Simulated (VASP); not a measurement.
# K3RbI4O12 (a cell with a defect) in VASP: further runs

The runs below take K3RbI4O12 (a cell with a defect) through electric field gradients, with PBE.

All numbers are computed with VASP 6.6.1; they aren't measurements. Logs are shortened: lines on timing, memory, paths and dates and some standing lists are left out, and cuts for length are marked.

**1. Starting point**

The cell holds a defect, 20 atoms: a = 7.782 Å, b = 7.782 Å, c = 7.782 Å, α = 109.10°, β = 109.10°, γ = 109.10°.

**2. Electric field gradients, PBE**

INCAR reads:

```
SYSTEM = K3RbI4O12
  ALGO = Fast
  EDIFF = 1E-8
  ENCUT = 520
  GGA = PE
  ISIF = 2
  ISMEAR = -1
  LASPH = .True.
  LCHARG = .False.
  LEFG = .True.
  LREAL = Auto
  LWAVE = .False.
  NBANDS = 84
  NELM = 100
  PREC = Accurate
  SIGMA = 0.01
```

KPOINTS reads:

```
k-points
0
Gamma
  3 3 3
  0 0 0
```

POSCAR reads:

```
K3RbI4O12
1.0
   -6.3396000000     -3.6601697666      2.6414000000
    6.3396000000     -3.6601697666      2.6414000000
    0.0000000000      7.3203395332      2.6414000000
Rb K I O
1 3 4 12
Direct
    0.0093000000      0.0093000000      0.0093000000
    0.5093000000      0.5093000000      0.0093000000
    0.5093000000      0.0093000000      0.5093000000
    0.0093000000      0.5093000000      0.5093000000
    0.5000000000      0.5000000000      0.5000000000
    0.0000000000      0.0000000000      0.5000000000
    0.0000000000      0.5000000000      0.0000000000
    0.5000000000      0.0000000000      0.0000000000
    0.3257000000      0.5442000000      0.3257000000
    0.8257000000      0.0442000000      0.3257000000
    0.8257000000      0.5442000000      0.8257000000
    0.3257000000      0.0442000000      0.8257000000
    0.3257000000      0.3257000000      0.5442000000
    0.8257000000      0.8257000000      0.5442000000
    0.8257000000      0.3257000000      0.0442000000
    0.3257000000      0.8257000000      0.0442000000
    0.5442000000      0.3257000000      0.3257000000
    0.0442000000      0.8257000000      0.3257000000
    0.0442000000      0.3257000000      0.8257000000
    0.5442000000      0.8257000000      0.8257000000
```

Potentials or basis: VASP PAW PBE potentials, release 64 (Rb_sv, K_sv, I, O).

Command:

```console
> cat potpaw_PBE.64/Rb_sv/POTCAR potpaw_PBE.64/K_sv/POTCAR potpaw_PBE.64/I/POTCAR potpaw_PBE.64/O/POTCAR > POTCAR
> mpirun -np 1 vasp_std > vasp.out
```

OUTCAR:

```text
SYSTEM = K3RbI4O12
   EDIFF = 1E-8
   ENCUT = 520
   GGA = PE
   ISIF = 2
   ISMEAR = -1
   LASPH = .True.
   LREAL = Auto
   NELM = 100
   PREC = Accurate

 ion  position               nearest neighbor table
   1  0.009  0.009  0.009-  11 3.01  20 3.01  14 3.01  16 3.21  15 3.21  19 3.21  12 3.21  10 3.21
                            18 3.21   9 3.47  17 3.47  13 3.47   8 3.87   7 3.87   6 3.87   5 3.89
   2  0.509  0.509  0.009-   1 4.51   1 4.51
   3  0.509  0.009  0.509-   1 4.51   1 4.51
   4  0.009  0.509  0.509-   1 4.51   1 4.51
   5  0.500  0.500  0.500-   9 1.79  17 1.79  13 1.79  11 2.76  20 2.76  14 2.76   1 3.89   1 4.04

   6  0.000  0.000  0.500-  10 1.79  18 1.79  14 1.79  12 2.76  19 2.76  13 2.76   1 3.87   1 3.92
[... 5 lines left out ...]
   9  0.326  0.544  0.326-   5 1.79   7 2.76   1 3.47
  10  0.826  0.044  0.326-   6 1.79   8 2.76   1 3.21
  11  0.826  0.544  0.826-   7 1.79   5 2.76   1 3.01
  12  0.326  0.044  0.826-   8 1.79   6 2.76   1 3.21
  13  0.326  0.326  0.544-   5 1.79   6 2.76   1 3.47
  14  0.826  0.826  0.544-   6 1.79   5 2.76   1 3.01
  15  0.826  0.326  0.044-   7 1.79   8 2.76   1 3.21
  16  0.326  0.826  0.044-   8 1.79   7 2.76   1 3.21
  17  0.544  0.326  0.326-   5 1.79   8 2.76   1 3.47
  18  0.044  0.826  0.326-   6 1.79   7 2.76   1 3.21
  19  0.044  0.326  0.826-   7 1.79   6 2.76   1 3.21
  20  0.544  0.826  0.826-   8 1.79   5 2.76   1 3.01

  LATTYP: Found a trigonal (rhomboedric) cell.
 ALAT       =     7.7823110218
 COS(alpha) =    -0.3272005169

  Lattice vectors:

 A1 = (  -6.3396000000,  -3.6601697666,   2.6414000000)
 A2 = (   6.3396000000,  -3.6601697666,   2.6414000000)
 A3 = (   0.0000000000,   7.3203395332,   2.6414000000)

Analysis of symmetry for initial positions (statically):
=====================================================================
 Subroutine PRICEL returns:
 Original cell was already a primitive cell.

 Routine SETGRP: Setting up the symmetry group for a
 trigonal (rhombohedral) supercell.

 Subroutine GETGRP returns: Found  6 space group operations
 (whereof  6 operations were pure point group operations)
 out of a pool of 12 trial point group operations.

The static configuration has the point symmetry C_3v.

Analysis of symmetry for dynamics (positions and initial velocities):
=====================================================================
 Subroutine PRICEL returns:
 Original cell was already a primitive cell.

 Routine SETGRP: Setting up the symmetry group for a
 trigonal (rhombohedral) supercell.

 Subroutine GETGRP returns: Found  6 space group operations
 (whereof  6 operations were pure point group operations)
 out of a pool of 12 trial point group operations.

The dynamic configuration has the point symmetry C_3v.

 Subroutine INISYM returns: Found  6 space group operations
 (whereof  6 operations are pure point group operations),
 and found     1 'primitive' translations

----------------------------------------------------------------------------------------

                                     Primitive cell

  volume of cell :     367.7465

  direct lattice vectors                    reciprocal lattice vectors
    -6.339600000 -3.660169767  2.641400000    -0.078869329 -0.045535228  0.126195704
     6.339600000 -3.660169767  2.641400000     0.078869329 -0.045535228  0.126195704
     0.000000000  7.320339533  2.641400000     0.000000000  0.091070457  0.126195704

  length of vectors
     7.782311022  7.782311022  7.782311022     0.155625139  0.155625139  0.155625139

  position of ions in fractional coordinates (direct lattice)
     0.009300000  0.009300000  0.009300000
     0.509300000  0.509300000  0.009300000
     0.509300000  0.009300000  0.509300000
     0.009300000  0.509300000  0.509300000
     0.500000000  0.500000000  0.500000000
     0.000000000  0.000000000  0.500000000
[... 12 lines left out ...]
     0.044200000  0.325700000  0.825700000
     0.544200000  0.825700000  0.825700000

  ion indices of the primitive-cell ions
   primitive index   ion index
                 1           1
                 2           2
[... 79 lines left out ...]
   POTIM  = 0.5000    time-step for ionic-motion
   TEBEG  =    0.0;   TEEND  =   0.0 temperature during run
   PSTRESS=    0.0 pullay stress
   NELECT =     136.0000    total number of electrons
   NUPDOWN=      -1.0000    fix difference up-down
   EMIN   =  10.00;   EMAX   =-10.00  energy-range for DOS
   EFERMI =   0.00;   METHOD = LEGACY
   ISMEAR =    -1;   SIGMA  =   0.01  broadening in eV -4-tet -1-fermi 0-gaus
   EFERMI_NEDOS =   21; number of points for ismear=-14 and -15
   IALGO  =     68    algorithm
   IMIX   =      4    mixing-type and parameters
     AMIX     =   0.40;   BMIX     =  1.00
     AMIX_MAG =   1.60;   BMIX_MAG =  1.00
  volume/ion in A,a.u.               =      18.39       124.08
  Fermi-wavevector in a.u.,A,eV,Ry     =   1.175091  2.220601 18.787465  1.380840
  Thomas-Fermi vector in A             =   2.311478
   LORBIT       =      0    0 simple, 1 ext, 2 COOP (PROOUT), +10 PAW based schemes
   GGA     = PE    functional components
   LHFCALC =     F    Hartree Fock is set to
   AEXX    =    0.0000 exact exchange contribution
   IVDW    =     0    specifies the selected vdW correction
   LEPSILON=     F    determine dielectric tensor
   LRPA    =     F    only Hartree local field effects (RPA)
 non-spin polarized calculation
 RMM-DIIS sequential band-by-band and
  energy-cutoff  :      520.00
  volume of cell :      367.75
 maximum number of plane-waves:      9945
 NGX is ok and might be reduce to    60
   NGX = 29   NGY = 29   NGZ = 29

 number of electron     135.9999980 magnetization

 Free energy of the ion-electron system (eV)
  ---------------------------------------------------
  ext. energy  EPLUGINS =         0.00000000
  ---------------------------------------------------
  free energy    TOTEN  =       -88.13900232 eV

  energy without entropy =      -88.13900232  energy(sigma->0) =      -88.13900232

 E-fermi :   1.8797     XC(G=0):  -8.8829

 val. band max:        1.6184640647   @ k =  -0.3333   0.3333   0.3333
 cond. band min:       4.9532280464   @ k =  -0.3333   0.3333   0.3333
 fundamental gap:      3.3347639816
 Fermi energy:         1.8797120081

 k-point     1 :       0.0000    0.0000    0.0000
  band No.  band energies     occupation
      1     -26.6942      2.00000
      2     -26.6897      2.00000
      3     -26.6897      2.00000
      4     -22.9319      2.00000
      5     -18.8102      2.00000
      6     -18.5271      2.00000
[... 487 lines left out ...]
     79       8.1497      0.00000
     80       8.3740      0.00000
 [bands above 80 left out]

------------------------ aborting loop because EDIFF is reached ----------------------------------------

  FORCE on cell =-STRESS in cart. coord.  units (eV):
  Direction    XX          YY          ZZ          XY          YZ          ZX
  --------------------------------------------------------------------------------------
  -------------------------------------------------------------------------------------
  Total       14.6577895     14.6577895     11.4267791      0.0000000      0.0000000      0.0000000
  in kB       63.8602410     63.8602410     49.7835547      0.0000000      0.0000000      0.0000000
  external PRESSURE =      59.1680122 kB  Pullay stress =       0.0000000 kB

 VOLUME and BASIS-vectors are now :
 -----------------------------------------------------------------------------
  energy-cutoff  :      520.00
  volume of cell :      367.75
      direct lattice vectors                 reciprocal lattice vectors
    -6.339600000 -3.660169767  2.641400000    -0.078869329 -0.045535228  0.126195704
     6.339600000 -3.660169767  2.641400000     0.078869329 -0.045535228  0.126195704
     0.000000000  7.320339533  2.641400000     0.000000000  0.091070457  0.126195704

 POSITION                                       TOTAL-FORCE (eV/Angst)
 -----------------------------------------------------------------------------------
      0.00000      0.00000      0.07370         0.000000      0.000000      0.041151
      0.00000     -3.66017      2.71510         0.000000      0.002080     -0.091164
     -3.16980      1.83008      2.71510         0.001801     -0.001040     -0.091164
      3.16980      1.83008      2.71510        -0.001801     -0.001040     -0.091164
      0.00000      0.00000      3.96210         0.000000      0.000000      2.672427
      0.00000      3.66017      1.32070         0.000000      0.001210      2.675324
[... 12 lines left out ...]
      1.78460      4.69051      3.15806        -1.128501     -0.707101     -0.858260
      1.78460      1.03034      5.79946        -1.098096     -0.633986     -0.927555
 -----------------------------------------------------------------------------------
    total drift:                                0.000000      0.000000      0.033873

  FREE ENERGIE OF THE ION-ELECTRON SYSTEM (eV)
  ---------------------------------------------------
  free  energy   TOTEN  =       -88.1390023185 eV

  energy  without entropy=      -88.1390023185  energy(sigma->0) =      -88.13900232

 Electric field gradients (V/A^2)
---------------------------------------------------------------------
 ion       V_xx      V_yy      V_zz      V_xy      V_xz      V_yz
---------------------------------------------------------------------
   1      -3.374    -3.374     6.748    -0.000     0.000    -0.000
   2      -1.389    -1.195     2.584    -0.000    -0.000    -0.126
   3      -1.244    -1.341     2.584    -0.084    -0.109     0.063
   4      -1.244    -1.341     2.584     0.084     0.109     0.063
   5     255.752   255.752  -511.504    -0.000    -0.000     0.000
   6     256.101   254.803  -510.905    -0.000     0.000    -0.485
[... 12 lines left out ...]
  19      49.189   -22.659   -26.530    62.800    65.897    38.454
  20      49.330   -21.715   -27.615    61.527    66.919    38.636
---------------------------------------------------------------------

 Electric field gradients after diagonalization (V/A^2)
 (convention: |V_zz| > |V_xx| > |V_yy|)
----------------------------------------------------------------------
 ion       V_xx      V_yy      V_zz     asymmetry (V_yy - V_xx)/ V_zz
----------------------------------------------------------------------
   1      -3.374    -3.374     6.748       0.000
   2      -1.389    -1.199     2.588       0.073
   3      -1.389    -1.199     2.588       0.073
   4      -1.389    -1.199     2.588       0.073
   5     255.752   255.752  -511.504       0.000
   6     256.101   254.804  -510.905       0.003
[... 12 lines left out ...]
  19     -65.148   -59.079   124.227       0.049
  20     -66.948   -57.238   124.186       0.078
----------------------------------------------------------------------

           NMR quadrupolar parameters

 Cq : quadrupolar parameter    Cq=e*Q*V_zz/h
 eta: asymmetry parameters     (V_yy - V_xx)/ V_zz
 Q  : nuclear electric quadrupole moment in mb (millibarn)
----------------------------------------------------------------------
 ion       Cq(MHz)       eta       Q (mb)
----------------------------------------------------------------------
   1       0.016       0.000       1.000
   2       0.006       0.073       1.000
   3       0.006       0.073       1.000
   4       0.006       0.073       1.000
   5      -1.237       0.000       1.000
   6      -1.235       0.003       1.000
[... 12 lines left out ...]
  19       0.300       0.049       1.000
  20       0.300       0.078       1.000
----------------------------------------------------------------------
```

It took 19 min on 1 thread of Intel Xeon Platinum 8488C (Sapphire Rapids), shared host; peak memory 0.56 GiB.

Results:

- Free energy: -88.1390 eV
- Pressure: 5.9 GPa
- Largest force: 2.675 eV/Å
- Band gap on the k mesh: 3.33 eV, direct

Forces in eV/Å, atoms in the order of the input:
```
Rb   0.000  0.000  0.041
K    0.000  0.002 -0.091
K    0.002 -0.001 -0.091
K   -0.002 -0.001 -0.091
I    0.000  0.000  2.672
I    0.000  0.001  2.675
I    0.001 -0.001  2.675
I   -0.001 -0.001  2.675
O    1.171 -0.676 -0.845
O    1.177 -0.624 -0.858
O    1.098 -0.634 -0.928
O    1.129 -0.707 -0.858
O    0.000  1.352 -0.845
O    0.000  1.268 -0.928
O    0.048  1.331 -0.858
O   -0.048  1.331 -0.858
O   -1.171 -0.676 -0.845
O   -1.177 -0.624 -0.858
O   -1.129 -0.707 -0.858
O   -1.098 -0.634 -0.928
```

Levels at points of the mesh, in eV from the valence-band top:
```
           k point  band 64  band 65  band 66  band 67  band 68  band 69  band 70  band 71  band 72  band 73
(0.00, 0.00, 0.00)    -0.85    -0.84    -0.38    -0.38    -0.38     3.82     3.82     3.82     4.38     4.38
```

Electric field gradients, principal values (V/Å²):
```csv
atom,Vxx,Vyy,Vzz
1 Rb,-3.374,-3.374,6.748
2 K,-1.199,-1.389,2.588
3 K,-1.199,-1.389,2.588
4 K,-1.199,-1.389,2.588
5 I,255.752,255.752,-511.504
6 I,254.804,256.101,-510.905
7 I,254.804,256.101,-510.905
8 I,254.804,256.101,-510.905
9 O,-57.928,-66.258,124.186
10 O,-59.079,-65.148,124.227
11 O,-57.238,-66.948,124.186
12 O,-59.079,-65.148,124.227
13 O,-57.928,-66.258,124.186
14 O,-57.238,-66.948,124.186
15 O,-59.079,-65.148,124.227
16 O,-59.079,-65.148,124.227
17 O,-57.928,-66.258,124.186
18 O,-59.079,-65.148,124.227
19 O,-59.079,-65.148,124.227
20 O,-57.238,-66.948,124.186
```

Caveat: spin-orbit coupling is left out, which moves the levels of the heavy elements. Expect the measured gap to be larger: semilocal functionals such as PBE lack the derivative discontinuity.

[end of part 1 of 2]
